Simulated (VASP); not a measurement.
# LiMg (P-6m2) in VASP: notebook

The runs below take LiMg through single point, with LDA.

Everything below comes from runs of VASP 6.6.1. Logs are shortened: lines on timing, memory, paths and dates and some standing lists are left out, and cuts for length are marked.

## Step 1: The cell of the first run

It takes space group P-6m2 (No. 187, hexagonal). Conventional cell: a = 3.108 Å, b = 3.108 Å, c = 4.875 Å, α = 90.00°, β = 90.00°, γ = 120.00°. Li (site symmetry -6m2) has 6 Mg at 3.03 Å and 6 Li at 3.11 Å as nearest neighbours. Mg (site symmetry -6m2) is surrounded by 6 Li at 3.03 Å and 6 Mg at 3.11 Å.

The cell comes from a database or a generator and needn't be the stable form of this composition.

## Step 2: Single point, LDA (strain +0.000 along x and y, -0.030 along z, atoms carried along)

Input file INCAR:

```
SYSTEM = LiMg
  PREC = Accurate
  ENCUT = 520
  EDIFF = 1E-6
  ISMEAR = 0
  SIGMA = 0.15
  LREAL = .False.
  LASPH = .True.
  NELM = 80
  ALGO = Normal
  ISIF = 2
  LWAVE = .False.
  LCHARG = .False.
  NBANDS = 10
```

Input file KPOINTS:

```
Automatic mesh
0
Gamma
  18 18 10
  0 0 0
```

Input file POSCAR:

```
LiMg
1.0
    3.1084975175      0.0000000000      0.0000000000
   -1.5542487587      2.6920378177      0.0000000000
    0.0000000000      0.0000000000      4.8747036496
Li Mg
1 1
Direct
    0.0000000000      0.0000000000      0.0000000000
    0.6666666667      0.3333333333      0.5000000000
```

Potentials or basis: VASP PAW LDA potentials, release 64 (Li_sv, Mg).

The run is started by

```bash
cat potpaw_LDA.64/Li_sv/POTCAR potpaw_LDA.64/Mg/POTCAR > POTCAR
mpirun -np 1 vasp_std > vasp.out
```

OUTCAR:

```text
SYSTEM = LiMg
   PREC = Accurate
   ENCUT = 520
   EDIFF = 1E-6
   ISMEAR = 0
   LREAL = .False.
   LASPH = .True.
   NELM = 80
   ISIF = 2

 ion  position               nearest neighbor table
   1  0.000  0.000  0.000-   2 3.03   2 3.03   2 3.03   2 3.03   2 3.03   2 3.03
   2  0.667  0.333  0.500-   1 3.03   1 3.03   1 3.03   1 3.03   1 3.03   1 3.03

  LATTYP: Found a hexagonal cell.
 ALAT       =     3.1084975175
 C/A-ratio  =     1.5681864380

  Lattice vectors:

 A1 = (   3.1084975175,   0.0000000000,   0.0000000000)
 A2 = (  -1.5542487587,   2.6920378177,   0.0000000000)
 A3 = (   0.0000000000,   0.0000000000,   4.8747036496)

Analysis of symmetry for initial positions (statically):
=====================================================================
 Subroutine PRICEL returns:
 Original cell was already a primitive cell.

 Routine SETGRP: Setting up the symmetry group for a
 hexagonal supercell.

 Subroutine GETGRP returns: Found 12 space group operations
 (whereof 12 operations were pure point group operations)
 out of a pool of 24 trial point group operations.

The static configuration has the point symmetry D_3h.

Analysis of symmetry for dynamics (positions and initial velocities):
=====================================================================
 Subroutine PRICEL returns:
 Original cell was already a primitive cell.

 Routine SETGRP: Setting up the symmetry group for a
 hexagonal supercell.

 Subroutine GETGRP returns: Found 12 space group operations
 (whereof 12 operations were pure point group operations)
 out of a pool of 24 trial point group operations.

The dynamic configuration has the point symmetry D_3h.

 Subroutine INISYM returns: Found 12 space group operations
 (whereof 12 operations are pure point group operations),
 and found     1 'primitive' translations

----------------------------------------------------------------------------------------

                                     Primitive cell

  volume of cell :      40.7925

  direct lattice vectors                    reciprocal lattice vectors
     3.108497518  0.000000000  0.000000000     0.321698825  0.185732903  0.000000000
    -1.554248759  2.692037818  0.000000000     0.000000000  0.371465807  0.000000000
     0.000000000  0.000000000  4.874703650     0.000000000  0.000000000  0.205140676

  length of vectors
     3.108497518  3.108497517  4.874703650     0.371465807  0.371465807  0.205140676

  position of ions in fractional coordinates (direct lattice)
     0.000000000  0.000000000  0.000000000
     0.666666667  0.333333333  0.500000000

  ion indices of the primitive-cell ions
   primitive index   ion index
                 1           1
                 2           2

----------------------------------------------------------------------------------------

 KPOINTS: Automatic mesh

Automatic generation of k-mesh.
 Grid dimensions read from file:
 generate k-points for:   18   18   10

 Generating k-lattice:

  Cartesian coordinates                     Fractional coordinates (reciprocal lattice)
     0.017872157  0.010318495  0.000000000     0.055555556  0.000000000  0.000000000
     0.000000000  0.020636989  0.000000000     0.000000000  0.055555556  0.000000000
     0.000000000  0.000000000  0.020514068     0.000000000  0.000000000  0.100000000

  Length of vectors
     0.020636989  0.020636989  0.020514068

  Shift w.r.t. Gamma in fractional coordinates (k-lattice)
     0.000000000  0.000000000  0.000000000

 Subroutine IBZKPT returns following result:
 ===========================================

 Found    222 irreducible k-points:

 Following reciprocal coordinates:
            Coordinates               Weight
  0.000000  0.000000  0.000000      1.000000
  0.055556  0.000000  0.000000      6.000000
  0.111111  0.000000  0.000000      6.000000
  0.166667  0.000000  0.000000      6.000000
  0.222222  0.000000  0.000000      6.000000
  0.277778  0.000000  0.000000      6.000000
[... 16 lines left out ...]
  0.333333  0.111111  0.000000     12.000000
  0.388889  0.111111  0.000000     12.000000
 [... further k-points ...]
   k-points           NKPTS =    222   k-points in BZ     NKDIM =    222   number of bands    NBANDS=     10
   number of dos      NEDOS =    301   number of ions     NIONS =      2
   total plane-waves  NPLWV =  20736
   dimension x,y,z NGX =    24 NGY =   24 NGZ =   36
   dimension x,y,z NGXF=    48 NGYF=   48 NGZF=   72
   ions per type =               1   1
   NGX,Y,Z   is equivalent  to a cutoff of  12.84, 12.84, 12.28 a.u.
   NGXF,Y,Z  is equivalent  to a cutoff of  25.67, 25.67, 24.55 a.u.
 SYSTEM =  LiMg
   PREC   = accura    normal or accurate (medium, high low for compatibility)
   ISTART =      0    job   : 0-new  1-cont  2-samecut
   ICHARG =      2    charge: 1-file 2-atom 10-const
   ISPIN  =      1    spin polarized calculation?
   LNONCOLLINEAR =      F non collinear calculations
   LSORBIT =      F    spin-orbit coupling
   LASPH  =      T    aspherical Exc in radial PAW
   ENCUT  =  520.0 eV  38.22 Ry    6.18 a.u.   5.78  5.78  9.06*2*pi/ulx,y,z
   NELM   =     80;   NELMIN=  2; NELMDL= -5     # of ELM steps
   EDIFF  = 0.1E-05   stopping-criterion for ELM
   LREAL  =      F    real-space projection
   EDIFFG = 0.1E-04   stopping-criterion for IOM
   NSW    =      0    number of steps for IOM
   IBRION =     -1    ionic relax: 0-MD 1-quasi-New 2-CG
   NFREE  =      0    steps in history (QN), initial steepest desc. (CG)
   ISIF   =      2    stress and relaxation
   ISYM   =      2    0-nonsym 1-usesym 2-fastsym
   POTIM  = 0.5000    time-step for ionic-motion
   TEBEG  =    0.0;   TEEND  =   0.0 temperature during run
   PSTRESS=    0.0 pullay stress
   NELECT =       5.0000    total number of electrons
   NUPDOWN=      -1.0000    fix difference up-down
   EMIN   =  10.00;   EMAX   =-10.00  energy-range for DOS
   EFERMI =   0.00;   METHOD = LEGACY
   ISMEAR =     0;   SIGMA  =   0.15  broadening in eV -4-tet -1-fermi 0-gaus
   EFERMI_NEDOS =   21; number of points for ismear=-14 and -15
   IALGO  =     38    algorithm
   IMIX   =      4    mixing-type and parameters
     AMIX     =   0.40;   BMIX     =  1.00
     AMIX_MAG =   1.60;   BMIX_MAG =  1.00
  volume/ion in A,a.u.               =      20.40       137.64
  Fermi-wavevector in a.u.,A,eV,Ry     =   0.813214  1.536752  8.997765  0.661317
  Thomas-Fermi vector in A             =   1.922898
   LORBIT       =      0    0 simple, 1 ext, 2 COOP (PROOUT), +10 PAW based schemes
   GGA     = CA    functional components
   LHFCALC =     F    Hartree Fock is set to
   AEXX    =    0.0000 exact exchange contribution
   IVDW    =     0    specifies the selected vdW correction
   LEPSILON=     F    determine dielectric tensor
   LRPA    =     F    only Hartree local field effects (RPA)
 non-spin polarized calculation
 Gauss-broadening in eV      SIGMA  =   0.15
  energy-cutoff  :      520.00
  volume of cell :       40.79
 maximum number of plane-waves:      1116
 NGX is ok and might be reduce to    24
   NGX = 11   NGY = 11   NGZ = 19

 number of electron       5.0000000 magnetization

 Free energy of the ion-electron system (eV)
  ---------------------------------------------------
  ext. energy  EPLUGINS =         0.00000000
  ---------------------------------------------------
  free energy    TOTEN  =        -3.93277367 eV

  energy without entropy =       -3.92094330  energy(sigma->0) =       -3.92685848

 E-fermi :   1.7359     XC(G=0):  -8.1478

 val. band max:        1.7305201792   @ k =   0.3333   0.1667   0.5000
 cond. band min:       1.7423466950   @ k =   0.3889   0.1667   0.2000
 fundamental gap:      0.0118265157
 Fermi energy:         1.7358904962

 k-point     1 :       0.0000    0.0000    0.0000
  band No.  band energies     occupation
      1     -43.6757      2.00000
      2      -4.0421      2.00000
      3       1.0748      2.00000
      4       3.2428      0.00000
      5      13.0083      0.00000
      6      13.0083      0.00000
      7      14.8834      0.00000
      8      14.8834      0.00000
      9      16.2132      0.00000
     10      17.4244      0.00000

 k-point     2 :       0.0556    0.0000    0.0000
  band No.  band energies     occupation
      1     -43.6753      2.00000
      2      -3.9820      2.00000
      3       1.1347      2.00000
      4       3.2793      0.00000
      5      12.2829      0.00000
      6      12.6389      0.00000
      7      14.4769      0.00000
      8      15.3010      0.00000
      9      16.6303      0.00000
     10      17.1173      0.00000

 k-point     3 :       0.1111    0.0000    0.0000
  band No.  band energies     occupation
      1     -43.6744      2.00000
      2      -3.8020      2.00000
      3       1.3142      1.99993
      4       3.3868      0.00000
      5      10.8202      0.00000
      6      11.9683      0.00000
      7      13.8978      0.00000
      8      15.7579      0.00000
      9      15.9429      0.00000
     10      16.1180      0.00000

 k-point     4 :       0.1667    0.0000    0.0000
  band No.  band energies     occupation
      1     -43.6728      2.00000
      2      -3.5032      2.00000
      3       1.6133      1.75236
      4       3.5561      0.00000
      5       9.2528      0.00000
      6      11.3039      0.00000
      7      13.1713      0.00000
      8      14.5162      0.00000
      9      14.9015      0.00000
     10      15.9839      0.00000

 k-point     5 :       0.2222    0.0000    0.0000
  band No.  band energies     occupation
      1     -43.6709      2.00000
      2      -3.0869      2.00000
      3       2.0315      0.00532
      4       3.7585      0.00000
      5       7.7680      0.00000
      6      10.7159      0.00000
      7      12.2946      0.00000
      8      12.8702      0.00000
      9      14.1616      0.00000
     10      15.6489      0.00000

 k-point     6 :       0.2778    0.0000    0.0000
  band No.  band energies     occupation
      1     -43.6690      2.00000
      2      -2.5557      2.00000
      3       2.5680      0.00000
      4       3.8926      0.00000
      5       6.5097      0.00000
      6      10.2248      0.00000
      7      11.2922      0.00000
      8      11.3303      0.00000
      9      13.5712      0.00000
     10      15.2855      0.00000
[... 183 lines left out ...]
 k-point    21 :       0.2222    0.1111    0.0000
  band No.  band energies     occupation
      1     -43.6684      2.00000
      2      -2.3789      2.00000
      3       2.7469      0.00000
      4       4.0080      0.00000
      5       6.5041      0.00000
      6       8.3945      0.00000
      7      11.4211      0.00000
      8      12.3828      0.00000
      9      13.8158      0.00000
     10      13.8186      0.00000

 k-point    22 :       0.2778    0.1111    0.0000
  band No.  band energies     occupation
      1     -43.6666      2.00000
      2      -1.7370      2.00000
      3       3.3991      0.00000
      4       3.7900      0.00000
      5       5.7487      0.00000
      6       7.9430      0.00000
      7       9.9711      0.00000
      8      11.4149      0.00000
      9      13.3646      0.00000
     10      13.4059      0.00000

 k-point    23 :       0.3333    0.1111    0.0000
  band No.  band energies     occupation
      1     -43.6652      2.00000
      2      -0.9887      2.00000
      3       2.9546      0.00000
      4       4.1608      0.00000
      5       5.7457      0.00000
      6       7.5680      0.00000
      7       8.6265      0.00000
      8      10.6008      0.00000
      9      13.0503      0.00000
     10      13.1111      0.00000

 k-point    24 :       0.3889    0.1111    0.0000
  band No.  band energies     occupation
      1     -43.6643      2.00000
      2      -0.1490      2.00000
      3       1.9224      0.07868
      4       5.0023      0.00000
      5       6.0354      0.00000
      6       7.2545      0.00000
      7       7.4316      0.00000
      8      10.0405      0.00000
      9      12.8637      0.00000
     10      12.9332      0.00000

 [... further k-points ...]
[... 5 lines left out ...]
  --------------------------------------------------------------------------------------
  -------------------------------------------------------------------------------------
  Total       -0.3359938     -0.3359938      0.0743105     -0.0000000     -0.0000000     -0.0000000
  in kB      -13.1965952    -13.1965952      2.9186426     -0.0000000     -0.0000000     -0.0000000
  external PRESSURE =      -7.8248493 kB  Pullay stress =       0.0000000 kB

 VOLUME and BASIS-vectors are now :
 -----------------------------------------------------------------------------
  energy-cutoff  :      520.00
  volume of cell :       40.79
      direct lattice vectors                 reciprocal lattice vectors
     3.108497518  0.000000000  0.000000000     0.321698825  0.185732903  0.000000000
    -1.554248759  2.692037818  0.000000000     0.000000000  0.371465807  0.000000000
     0.000000000  0.000000000  4.874703650     0.000000000  0.000000000  0.205140676

 POSITION                                       TOTAL-FORCE (eV/Angst)
 -----------------------------------------------------------------------------------
      0.00000      0.00000      0.00000        -0.000000     -0.000000      0.000000
      1.55425      0.89735      2.43735         0.000000      0.000000      0.000000
 -----------------------------------------------------------------------------------
    total drift:                                0.000000     -0.000000     -0.000000

  FREE ENERGIE OF THE ION-ELECTRON SYSTEM (eV)
  ---------------------------------------------------
  free  energy   TOTEN  =        -3.9327736670 eV

  energy  without entropy=       -3.9209433007  energy(sigma->0) =       -3.92685848
```

Wall time 30 s (1 thread of Intel Xeon Platinum 8375C at 2.90GHz (Ice Lake), shared host); peak memory 0.21 GiB.

Results:

| Item | Value |
| --- | --- |
| Free energy | -3.9328 eV |
| Band gap on the k mesh | none (metal or under the smearing width) |

Levels at points of the mesh, in eV from the Fermi level:
```tsv
k point	band 1	band 2	band 3	band 4	band 5	band 6	band 7	band 8
(0.00, 0.00, 0.00)	-45.41	-5.78	-0.66	1.51	11.27	11.27	13.15	13.15
(0.50, 0.00, 0.00)	-45.40	-1.36	-0.76	3.70	4.66	4.80	6.69	7.60
(0.00, 0.00, 0.50)	-45.41	-5.25	-2.93	6.50	8.31	12.34	12.34	12.92
(0.50, 0.00, 0.50)	-45.40	-0.66	0.17	0.32	2.55	8.76	9.30	9.42
```

Caveat: the cutoff is under 1.25 times the usual one of these potentials, so pressure, stress and relaxed cells hold a basis-set (Pulay) error.

## Step 3: Single point, LDA (strain +0.000 along x and y, +0.030 along z, atoms carried along)

Input file INCAR:

```
SYSTEM = LiMg
PREC = Accurate
ENCUT = 520
EDIFF = 1E-6
ISMEAR = 0
SIGMA = 0.15
LREAL = .False.
LASPH = .True.
NELM = 80
ALGO = Normal
ISIF = 2
LWAVE = .False.
LCHARG = .False.
NBANDS = 10
```

KPOINTS is that of step 2.

Edit POSCAR of step 2 so:

```diff
@@ -4,3 +4,3 @@
    -1.5542487587      2.6920378177      0.0000000000
-    0.0000000000      0.0000000000      4.8747036496
+    0.0000000000      0.0000000000      5.1762317104
 Li Mg
```

Potentials or basis: VASP PAW LDA potentials, release 64 (Li_sv, Mg).

The run is started by

```bash
cat potpaw_LDA.64/Li_sv/POTCAR potpaw_LDA.64/Mg/POTCAR > POTCAR
mpirun -np 1 vasp_std > vasp.out
```

OUTCAR:

```text
SYSTEM = LiMg
   PREC = Accurate
   ENCUT = 520
   EDIFF = 1E-6
   ISMEAR = 0
   LREAL = .False.
   LASPH = .True.
   NELM = 80
   ISIF = 2

 ion  position               nearest neighbor table
   1  0.000  0.000  0.000-
   2  0.667  0.333  0.500-

  LATTYP: Found a hexagonal cell.
 ALAT       =     3.1084975175
 C/A-ratio  =     1.6651876610

  Lattice vectors:

 A1 = (   3.1084975175,   0.0000000000,   0.0000000000)
 A2 = (  -1.5542487587,   2.6920378177,   0.0000000000)
 A3 = (   0.0000000000,   0.0000000000,   5.1762317104)

Analysis of symmetry for initial positions (statically):
=====================================================================
 Subroutine PRICEL returns:
 Original cell was already a primitive cell.

 Routine SETGRP: Setting up the symmetry group for a
 hexagonal supercell.

 Subroutine GETGRP returns: Found 12 space group operations
 (whereof 12 operations were pure point group operations)
 out of a pool of 24 trial point group operations.

The static configuration has the point symmetry D_3h.

Analysis of symmetry for dynamics (positions and initial velocities):
[... 171 lines left out ...]
      2      -4.1536      2.00000
      3       0.5692      2.00000
      4       2.4286      0.00000
      5      13.0386      0.00000
      6      13.0386      0.00000
      7      14.8010      0.00000
      8      14.8010      0.00000
      9      15.3027      0.00000
     10      15.3747      0.00000
[... 287 lines left out ...]
 k-point    24 :       0.3889    0.1111    0.0000
  band No.  band energies     occupation
      1     -44.0678      2.00000
      2      -0.2158      2.00000
      3       1.8361      0.00433
      4       4.5466      0.00000
      5       5.4219      0.00000
      6       6.8912      0.00000
      7       6.9278      0.00000
      8       9.3098      0.00000
      9      12.2487      0.00000
     10      12.3814      0.00000

 [... further k-points ...]

------------------------ aborting loop because EDIFF is reached ----------------------------------------

  FORCE on cell =-STRESS in cart. coord.  units (eV):
  Direction    XX          YY          ZZ          XY          YZ          ZX
  --------------------------------------------------------------------------------------
  -------------------------------------------------------------------------------------
  Total       -0.4493117     -0.4493117     -0.7280835     -0.0000000     -0.0000000      0.0000000
  in kB      -16.6193079    -16.6193079    -26.9306223     -0.0000000     -0.0000000      0.0000000
  external PRESSURE =     -20.0564127 kB  Pullay stress =       0.0000000 kB

 VOLUME and BASIS-vectors are now :
 -----------------------------------------------------------------------------
  energy-cutoff  :      520.00
  volume of cell :       43.32
      direct lattice vectors                 reciprocal lattice vectors
     3.108497518  0.000000000  0.000000000     0.321698825  0.185732903  0.000000000
    -1.554248759  2.692037818  0.000000000     0.000000000  0.371465807  0.000000000
     0.000000000  0.000000000  5.176231710     0.000000000  0.000000000  0.193190733

 POSITION                                       TOTAL-FORCE (eV/Angst)
 -----------------------------------------------------------------------------------
      0.00000      0.00000      0.00000         0.000000     -0.000000      0.000000
      1.55425      0.89735      2.58812        -0.000000      0.000000      0.000000
 -----------------------------------------------------------------------------------
    total drift:                                0.000000     -0.000000     -0.000000

  FREE ENERGIE OF THE ION-ELECTRON SYSTEM (eV)
  ---------------------------------------------------
  free  energy   TOTEN  =        -3.9143959337 eV

  energy  without entropy=       -3.9030124780  energy(sigma->0) =       -3.90870421
```

Run time: 33 s. Hardware: 1 thread of Intel Xeon Platinum 8375C at 2.90GHz (Ice Lake), shared host; peak memory 0.22 GiB.

Results:

```yaml
Free_energy: -3.9144 eV
Band_gap_on_the_k_mesh: none (metal or under the smearing width)
```

Caveat: the cutoff is under 1.25 times the usual one of these potentials, so pressure, stress and relaxed cells hold a basis-set (Pulay) error.

(Continued in part 2 of 2.)
